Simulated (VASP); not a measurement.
Set up this calculation in VASP 6.6.1, as the native input.

| Property | Result |
| --- | --- |
| Task | single point |
| Functional | PBEsol |
| Dispersion | D3(BJ) |
| Potentials or basis | VASP PAW PBE potentials, release 64 (Ti_sv, Ta_pv) |
| Cutoff | 520 eV |
| k mesh | 10 × 10 × 6 |
| Occupations | fermi-dirac, width 0.1 eV |
| Spin | no spin polarisation |
| Dipole correction | no |
| Further INCAR settings | ALGO = Normal; EDIFF = 1e-06; NBANDS = 18 |

The structure of TaTi lies in POSCAR:

```
TaTi
1.0
    1.6328760000     -2.2974930000      0.0000000000
    1.6328760000      2.2974930000      0.0000000000
    0.0000000000      0.0000000000      4.6841290000
Ti Ta
1 1
Direct
    0.5000000000      0.5000000000      0.5000000000
    0.0000000000      0.0000000000      0.0000000000
```

One way to write it, as run:

INCAR

```
ALGO     = Normal         # electronic algorithm
EDIFF    = 1E-6           # SCF threshold, eV
ENCUT    = 520            # plane-wave cutoff, eV
GGA      = PS             # functional
ISIF     = 2              # what is computed and relaxed
ISMEAR   = -1             # smearing method
IVDW     = 12             # dispersion correction
LASPH    = T              # aspherical terms in the spheres
LCHARG   = F              # write CHGCAR
LREAL    = F              # projectors in reciprocal space
LWAVE    = F              # write WAVECAR
NBANDS   = 18             # bands
NELM     = 100            # most SCF steps
PREC     = Accurate       # precision mode
SIGMA    = 0.1            # smearing width, eV
```

KPOINTS

```
k-points
0
Gamma
  10 10 6
```

Potentials or basis: VASP PAW PBE potentials, release 64 (Ti_sv, Ta_pv).

The run is started by

```console
$ cat potpaw_PBE.64/Ti_sv/POTCAR potpaw_PBE.64/Ta_pv/POTCAR > POTCAR
$ mpirun -np 1 vasp_std > vasp.out
```

Results of the run:

```yaml
Pressure: -10.3 GPa
Dispersion_energy_per_atom: -0.668 eV
```

Caveat: three body term missing; the PAW data sets were made with another functional, which shifts forces and pressure a little; pairwise dispersion overbinds metals, which lowers pressure and volume.

Run time: 92 s on 1 thread of AMD EPYC 7R43 64-Core Processor (Zen 3), on a shared host, peak memory 0.19 GiB.
